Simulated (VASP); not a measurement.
# LaBi: pressure against volume, fitted and tested on a withheld row

System: LaBi, 1 La and 1 Bi in the cell, space group Fm-3m. From the study “A VASP study of LaBi (LDA): structure first, properties next”.

Method: LDA; plane waves and PAW (La, Bi_d) (VASP 6.6.1). Settings shared by all rows: PAW datasets (La, Bi_d), PAW release LDA 64, 7×7×7 k-mesh, ENCUT 400 eV, ISMEAR 1, SIGMA 0.2 eV. The k-sampling is coarse for a metal, so the Fermi level, pressures and the shape of the cell carry errors. No search among competing phases was made, and a listed structure need not be the one stable at ambient conditions. All values are for a static lattice at zero temperature.

Each row is one run; the cell is scaled evenly and the fractional positions agree within 0.0002.

The table, with one value held back:

| volume (Å³/atom) | pressure (GPa) |
| --- | --- |
| 32.322 | 3.989 |
| 33.009 | 2.510 |
| 33.697 | 1.179 |
| 34.385 | ? |
| 35.072 | -1.100 |
| 35.76 | -2.069 |
| 36.448 | -2.944 |

What pressure should the row at volume = 34.385 Å³/atom hold? Fit a suitable law to the other rows.

**Law.** The bulk modulus is B = −dP/d ln V, and it changes with volume, so the pressure is fitted as a parabola in u = ln(V/34.385). In symbols, P = c0 + c1 u + c2 u², with pressure in GPa.

**Fit.** Least squares on 6 rows gives c0 = -0.021984, c1 = -57.1677 and c2 = 122.281.

| volume (Å³/atom) | u | computed | fit | computed − fit |
| --- | --- | --- | --- | --- |
| 32.322 | -0.061872 | 3.989 | 3.9832 | 0.0058 |
| 33.009 | -0.04084 | 2.510 | 2.5167 | -0.0067 |
| 33.697 | -0.020212 | 1.179 | 1.1834 | -0.0044 |
| 35.072 | 0.019783 | -1.100 | -1.1051 | 0.0051 |
| 35.76 | 0.03921 | -2.069 | -2.0755 | 0.0065 |
| 36.448 | 0.058266 | -2.944 | -2.9378 | -0.0062 |

At V = 34.385, where u = 0, the slope gives B = −dP/d ln V = 57.2 GPa. The fit crosses zero pressure at u = -3.8e-4, V = 34.37 Å³/atom.

**Prediction.** At volume = 34.385 Å³/atom, u = 0, so the law predicts -0.0220 GPa. The computed value is -0.025 GPa, 0.0030 below the prediction. The row lies between fitted rows, so this is an interpolation. The miss is smaller than the rms residual of the fit, 0.0058.

Measured cost of this study's runs, whether or not they are used above (VASP, SCF, LDA, LaBi, 2 atoms, k-mesh 7×7×7, cutoff 400 eV): 6 runs, 15 to 18 s each, on 2 MPI ranks of Intel Xeon Platinum 8488C (Sapphire Rapids), shared host.

[Hosts, paths, dates, database ids (printed as entryN), source tags and the programs' standing remarks are cut or masked in the printed files.]

[A measured line is paired with the nearest computed mode of its activity, which favours agreement.]

[In band tables of VASP the shares of atoms and orbitals are scaled to a sum of 1 inside the atoms' spheres.]
